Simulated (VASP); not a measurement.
# Ir3Rh (I4/mmm) in VASP: single point with r2SCAN

Aim: the single point of Ir3Rh with r2SCAN.

Everything below comes from runs of VASP 6.6.1. Logs are shortened: lines on timing, memory, paths and dates and some standing lists are left out, and cuts for length are marked.

### Step 1. The cell of the first run

It takes space group I4/mmm (No. 139, tetragonal). The conventional cell has a = 3.905 Å, b = 3.905 Å, c = 7.821 Å, α = 90.00°, β = 90.00°, γ = 90.00°. Within 3.6 Å of Ir (site symmetry -4m2) lie 8 Ir at 2.76 Å and 4 Rh at 2.76 Å. Within 3.6 Å of Ir (site symmetry 4/mmm) lie 4 Rh at 2.76 Å and 8 Ir at 2.76 Å. Rh (site symmetry 4/mmm) has 12 Ir at 2.76 Å within 3.6 Å.

### Step 2. Single point, r2SCAN (14.91 Å³/atom)

Input file POSCAR:

```
Ir3Rh
1.0
   -1.9525690797      1.9525690797      3.9104644211
    1.9525690797     -1.9525690797      3.9104644211
    1.9525690797      1.9525690797     -3.9104644211
Ir Rh
3 1
Direct
    0.7500000000      0.2500000000      0.5000000000
    0.2500000000      0.7500000000      0.5000000000
    0.5000000000      0.5000000000      0.0000000000
    0.0000000000      0.0000000000      0.0000000000
```

Input file INCAR.step1:

```
SYSTEM = Ir3Rh
PREC = Accurate ; ENCUT = 520
ISMEAR = 0 ; SIGMA = 0.1
LREAL = .FALSE. ; LASPH = .TRUE.
NELM = 60 ; NBANDS = 29
GGA = PE ; ALGO = Normal
EDIFF = 1E-4 ; LWAVE = .TRUE.
LCHARG = .FALSE.
```

Input file INCAR.step2:

```
SYSTEM = Ir3Rh
PREC = Accurate ; ENCUT = 520
EDIFF = 1E-6 ; ISMEAR = 0
SIGMA = 0.1 ; LREAL = .FALSE.
LASPH = .TRUE. ; NELM = 60
ALGO = Normal ; ISIF = 2
LWAVE = .FALSE. ; LCHARG = .FALSE.
METAGGA = R2SCAN ; LMIXTAU = .TRUE.
NBANDS = 29 ; ISTART = 1
```

Input file KPOINTS:

```
regular mesh
0
G
  16 16 16
  0 0 0
```

Potentials or basis: VASP PAW PBE potentials, release 64 (Ir, Rh_pv).

Launch:

```sh
> cat potpaw_PBE.64/Ir/POTCAR potpaw_PBE.64/Rh_pv/POTCAR > POTCAR
> cp INCAR.step1 INCAR
> mpirun -np 1 vasp_std > vasp.out
> cp INCAR.step2 INCAR
> mpirun -np 1 vasp_std > vasp.out
```

OUTCAR:

```text
SYSTEM = Ir3Rh
   PREC = Accurate
   ENCUT = 520
   EDIFF = 1E-6
   ISMEAR = 0
   LREAL = .FALSE.
   LASPH = .TRUE.
   NELM = 60
   ISIF = 2
   METAGGA = R2SCAN
   ISTART = 1

 ion  position               nearest neighbor table
   1  0.750  0.250  0.500-   2 2.76   2 2.76   2 2.76   2 2.76   4 2.76   3 2.76   4 2.76   4 2.76
                             3 2.76   3 2.76   4 2.76   3 2.76
   2  0.250  0.750  0.500-   1 2.76   1 2.76   1 2.76   1 2.76   4 2.76   3 2.76   4 2.76   3 2.76
                             4 2.76   4 2.76   3 2.76   3 2.76
   3  0.500  0.500  0.000-   4 2.76   4 2.76   4 2.76   4 2.76   2 2.76   1 2.76   2 2.76   1 2.76
                             2 2.76   2 2.76   1 2.76   1 2.76
   4  0.000  0.000  0.000-   3 2.76   3 2.76   3 2.76   3 2.76   2 2.76   1 2.76   2 2.76   2 2.76
                             1 2.76   1 2.76   2 2.76   1 2.76

  LATTYP: Found a body centered tetragonal cell.
 ALAT       =     3.9051381594
 C/A-ratio  =     2.0027278224

  Lattice vectors:

 A1 = (  -1.9525690797,   1.9525690797,   3.9104644211)
 A2 = (   1.9525690797,  -1.9525690797,   3.9104644211)
 A3 = (   1.9525690797,   1.9525690797,  -3.9104644211)

Analysis of symmetry for initial positions (statically):
=====================================================================
 Subroutine PRICEL returns:
 Original cell was already a primitive cell.

 Routine SETGRP: Setting up the symmetry group for a
 body centered tetragonal supercell.

 Subroutine GETGRP returns: Found 16 space group operations
 (whereof 16 operations were pure point group operations)
 out of a pool of 16 trial point group operations.

The static configuration has the point symmetry D_4h.

Analysis of symmetry for dynamics (positions and initial velocities):
=====================================================================
 Subroutine PRICEL returns:
 Original cell was already a primitive cell.

 Routine SETGRP: Setting up the symmetry group for a
 body centered tetragonal supercell.

 Subroutine GETGRP returns: Found 16 space group operations
 (whereof 16 operations were pure point group operations)
 out of a pool of 16 trial point group operations.

The dynamic configuration has the point symmetry D_4h.

 Subroutine INISYM returns: Found 16 space group operations
 (whereof 16 operations are pure point group operations),
 and found     1 'primitive' translations

----------------------------------------------------------------------------------------

                                     Primitive cell

  volume of cell :      59.6350

  direct lattice vectors                    reciprocal lattice vectors
    -1.952569080  1.952569080  3.910464421     0.000000000  0.256072886  0.127862051
     1.952569080 -1.952569080  3.910464421     0.256072886  0.000000000  0.127862051
     1.952569080  1.952569080 -3.910464421     0.256072886  0.256072886  0.000000000

  length of vectors
     4.787147795  4.787147795  4.787147795     0.286220242  0.286220242  0.362141749

  position of ions in fractional coordinates (direct lattice)
     0.750000000  0.250000000  0.500000000
     0.250000000  0.750000000  0.500000000
     0.500000000  0.500000000  0.000000000
     0.000000000  0.000000000  0.000000000

  ion indices of the primitive-cell ions
   primitive index   ion index
                 1           1
                 2           2
                 3           3
                 4           4

----------------------------------------------------------------------------------------

 KPOINTS: regular mesh

Automatic generation of k-mesh.
 Grid dimensions read from file:
 generate k-points for:   16   16   16

 Generating k-lattice:

  Cartesian coordinates                     Fractional coordinates (reciprocal lattice)
     0.000000000  0.016004555  0.007991378     0.062500000 -0.000000000  0.000000000
     0.016004555  0.000000000  0.007991378    -0.000000000  0.062500000  0.000000000
     0.016004555  0.016004555  0.000000000     0.000000000  0.000000000  0.062500000

  Length of vectors
     0.017888765  0.017888765  0.022633859

  Shift w.r.t. Gamma in fractional coordinates (k-lattice)
     0.000000000  0.000000000  0.000000000

 Subroutine IBZKPT returns following result:
 ===========================================

 Found    349 irreducible k-points:

 Following reciprocal coordinates:
            Coordinates               Weight
  0.000000  0.000000  0.000000      1.000000
  0.062500  0.000000 -0.000000      8.000000
  0.125000  0.000000 -0.000000      8.000000
  0.187500  0.000000 -0.000000      8.000000
  0.250000  0.000000 -0.000000      8.000000
  0.312500  0.000000 -0.000000      8.000000
[... 16 lines left out ...]
 -0.125000  0.062500  0.000000     16.000000
 -0.062500  0.062500  0.000000      4.000000
 [... further k-points ...]
   k-points           NKPTS =    349   k-points in BZ     NKDIM =    349   number of bands    NBANDS=     29
   number of dos      NEDOS =    301   number of ions     NIONS =      4
   total plane-waves  NPLWV =  46656
   dimension x,y,z NGX =    36 NGY =   36 NGZ =   36
   dimension x,y,z NGXF=    72 NGYF=   72 NGZF=   72
   ions per type =               3   1
   NGX,Y,Z   is equivalent  to a cutoff of  12.50, 12.50, 12.50 a.u.
   NGXF,Y,Z  is equivalent  to a cutoff of  25.00, 25.00, 25.00 a.u.
 SYSTEM =  Ir3Rh
   PREC   = accura    normal or accurate (medium, high low for compatibility)
   ISTART =      1    job   : 0-new  1-cont  2-samecut
   ICHARG =      0    charge: 1-file 2-atom 10-const
   ISPIN  =      1    spin polarized calculation?
   LNONCOLLINEAR =      F non collinear calculations
   LSORBIT =      F    spin-orbit coupling
   LASPH  =      T    aspherical Exc in radial PAW
   ENCUT  =  520.0 eV  38.22 Ry    6.18 a.u.   8.90  8.90  8.90*2*pi/ulx,y,z
   NELM   =     60;   NELMIN=  2; NELMDL=  0     # of ELM steps
   EDIFF  = 0.1E-05   stopping-criterion for ELM
   LREAL  =      F    real-space projection
   EDIFFG = 0.1E-04   stopping-criterion for IOM
   NSW    =      0    number of steps for IOM
   IBRION =     -1    ionic relax: 0-MD 1-quasi-New 2-CG
   NFREE  =      0    steps in history (QN), initial steepest desc. (CG)
   ISIF   =      2    stress and relaxation
   ISYM   =      2    0-nonsym 1-usesym 2-fastsym
   POTIM  = 0.5000    time-step for ionic-motion
   TEBEG  =    0.0;   TEEND  =   0.0 temperature during run
   PSTRESS=    0.0 pullay stress
   NELECT =      42.0000    total number of electrons
   NUPDOWN=      -1.0000    fix difference up-down
   EMIN   =  10.00;   EMAX   =-10.00  energy-range for DOS
   EFERMI =   0.00;   METHOD = LEGACY
   ISMEAR =     0;   SIGMA  =   0.10  broadening in eV -4-tet -1-fermi 0-gaus
   EFERMI_NEDOS =   21; number of points for ismear=-14 and -15
   IALGO  =     38    algorithm
   IMIX   =      4    mixing-type and parameters
     AMIX     =   0.40;   BMIX     =  1.00
     AMIX_MAG =   1.60;   BMIX_MAG =  1.00
  volume/ion in A,a.u.               =      14.91       100.61
  Fermi-wavevector in a.u.,A,eV,Ry     =   1.456546  2.752473 28.865118  2.121526
  Thomas-Fermi vector in A             =   2.573452
   LORBIT       =      0    0 simple, 1 ext, 2 COOP (PROOUT), +10 PAW based schemes
   METAGGA = R2SCAN    functional components
   LHFCALC =     F    Hartree Fock is set to
   AEXX    =    0.0000 exact exchange contribution
   IVDW    =     0    specifies the selected vdW correction
   LEPSILON=     F    determine dielectric tensor
   LRPA    =     F    only Hartree local field effects (RPA)
 non-spin polarized calculation
 Gauss-broadening in eV      SIGMA  =   0.10
  energy-cutoff  :      520.00
  volume of cell :       59.63
 maximum number of plane-waves:      1626
   NGX = 17   NGY = 17   NGZ = 17

 number of electron      41.9999999 magnetization

 Free energy of the ion-electron system (eV)
  ---------------------------------------------------
  ext. energy  EPLUGINS =         0.00000000
  ---------------------------------------------------
  free energy    TOTEN  =      -181.16538932 eV

  energy without entropy =     -181.14530482  energy(sigma->0) =     -181.15534707

 E-fermi :   9.4901     XC(G=0): -14.8848

 val. band max:        9.4889402852   @ k =   0.3750   0.3125  -0.0000
 cond. band min:       9.4903387016   @ k =  -0.1875   0.1875   0.1250
 fundamental gap:      0.0013984164
 Fermi energy:         9.4900822871

 k-point     1 :       0.0000    0.0000    0.0000
  band No.  band energies     occupation
      1     -38.7287      2.00000
      2     -38.7287      2.00000
      3     -38.7233      2.00000
      4      -0.6592      2.00000
      5       2.4114      2.00000
      6       2.8813      2.00000
[... 21 lines left out ...]
     28      18.3972      0.00000
     29      18.3972      0.00000

 k-point     2 :       0.0625    0.0000   -0.0000
  band No.  band energies     occupation
      1     -38.7290      2.00000
      2     -38.7288      2.00000
      3     -38.7233      2.00000
      4      -0.5896      2.00000
      5       2.4595      2.00000
      6       2.9238      2.00000
[... 21 lines left out ...]
     28      18.3400      0.00000
     29      18.9786      0.00000

 k-point     3 :       0.1250    0.0000   -0.0000
  band No.  band energies     occupation
      1     -38.7297      2.00000
      2     -38.7289      2.00000
      3     -38.7234      2.00000
      4      -0.3834      2.00000
      5       2.6016      2.00000
      6       3.0507      2.00000
[... 21 lines left out ...]
     28      18.3507      0.00000
     29      19.3583      0.00000

 k-point     4 :       0.1875    0.0000   -0.0000
  band No.  band energies     occupation
      1     -38.7307      2.00000
      2     -38.7291      2.00000
      3     -38.7236      2.00000
      4      -0.0495      2.00000
      5       2.8312      2.00000
      6       3.2588      2.00000
[... 597 lines left out ...]
     28      18.0949      0.00000
     29      18.8185      0.00000

 k-point    23 :      -0.1250    0.0625    0.0000
  band No.  band energies     occupation
      1     -38.7299      2.00000
      2     -38.7290      2.00000
      3     -38.7234      2.00000
      4      -0.3694      2.00000
      5       2.6137      2.00000
      6       3.0767      2.00000
[... 21 lines left out ...]
     28      17.9530      0.00000
     29      18.4620      0.00000

 k-point    24 :      -0.0625    0.0625    0.0000
  band No.  band energies     occupation
      1     -38.7292      2.00000
      2     -38.7288      2.00000
      3     -38.7233      2.00000
      4      -0.5477      2.00000
      5       2.4921      2.00000
      6       2.9564      2.00000
[... 21 lines left out ...]
     28      18.0049      0.00000
     29      18.5243      0.00000

 [... further k-points ...]

------------------------ aborting loop because EDIFF is reached ----------------------------------------

  FORCE on cell =-STRESS in cart. coord.  units (eV):
  Direction    XX          YY          ZZ          XY          YZ          ZX
  --------------------------------------------------------------------------------------
  -------------------------------------------------------------------------------------
  Total       -6.0253829     -6.0253829     -6.0464525      0.0000000      0.0000000      0.0000000
  in kB     -161.8803334   -161.8803334   -162.4463975      0.0000000      0.0000000      0.0000000
  external PRESSURE =    -162.0690214 kB  Pullay stress =       0.0000000 kB

 VOLUME and BASIS-vectors are now :
 -----------------------------------------------------------------------------
  energy-cutoff  :      520.00
  volume of cell :       59.63
      direct lattice vectors                 reciprocal lattice vectors
    -1.952569080  1.952569080  3.910464421     0.000000000  0.256072886  0.127862051
     1.952569080 -1.952569080  3.910464421     0.256072886  0.000000000  0.127862051
     1.952569080  1.952569080 -3.910464421     0.256072886  0.256072886  0.000000000

 POSITION                                       TOTAL-FORCE (eV/Angst)
 -----------------------------------------------------------------------------------
      0.00000      1.95257      1.95523         0.000000      0.000000      0.000000
      1.95257      0.00000      1.95523        -0.000000     -0.000000     -0.000000
      0.00000      0.00000      3.91046        -0.000000     -0.000000      0.000000
      0.00000      0.00000      0.00000        -0.000000     -0.000000      0.000000
 -----------------------------------------------------------------------------------
    total drift:                               -0.000000      0.000000      0.000000

  FREE ENERGIE OF THE ION-ELECTRON SYSTEM (eV)
  ---------------------------------------------------
  free  energy   TOTEN  =      -181.1653893199 eV

  energy  without entropy=     -181.1453048237  energy(sigma->0) =     -181.15534707
```

Run time: 1.7 h. Hardware: 1 thread of Oxide Virtual Turin-like, shared host; peak memory 0.59 GiB.

Results:

```yaml
Free_energy: -181.1654 eV
Pressure: -16.2 GPa
Band_gap_on_the_k_mesh: zero (bands 21 and 22 overlap by 2.16 eV)
```

Caveat: the cell stands under tension; the PAW data sets were made with another functional, which shifts forces and pressure a little; spin-orbit coupling is left out, which moves the levels of the heavy elements.
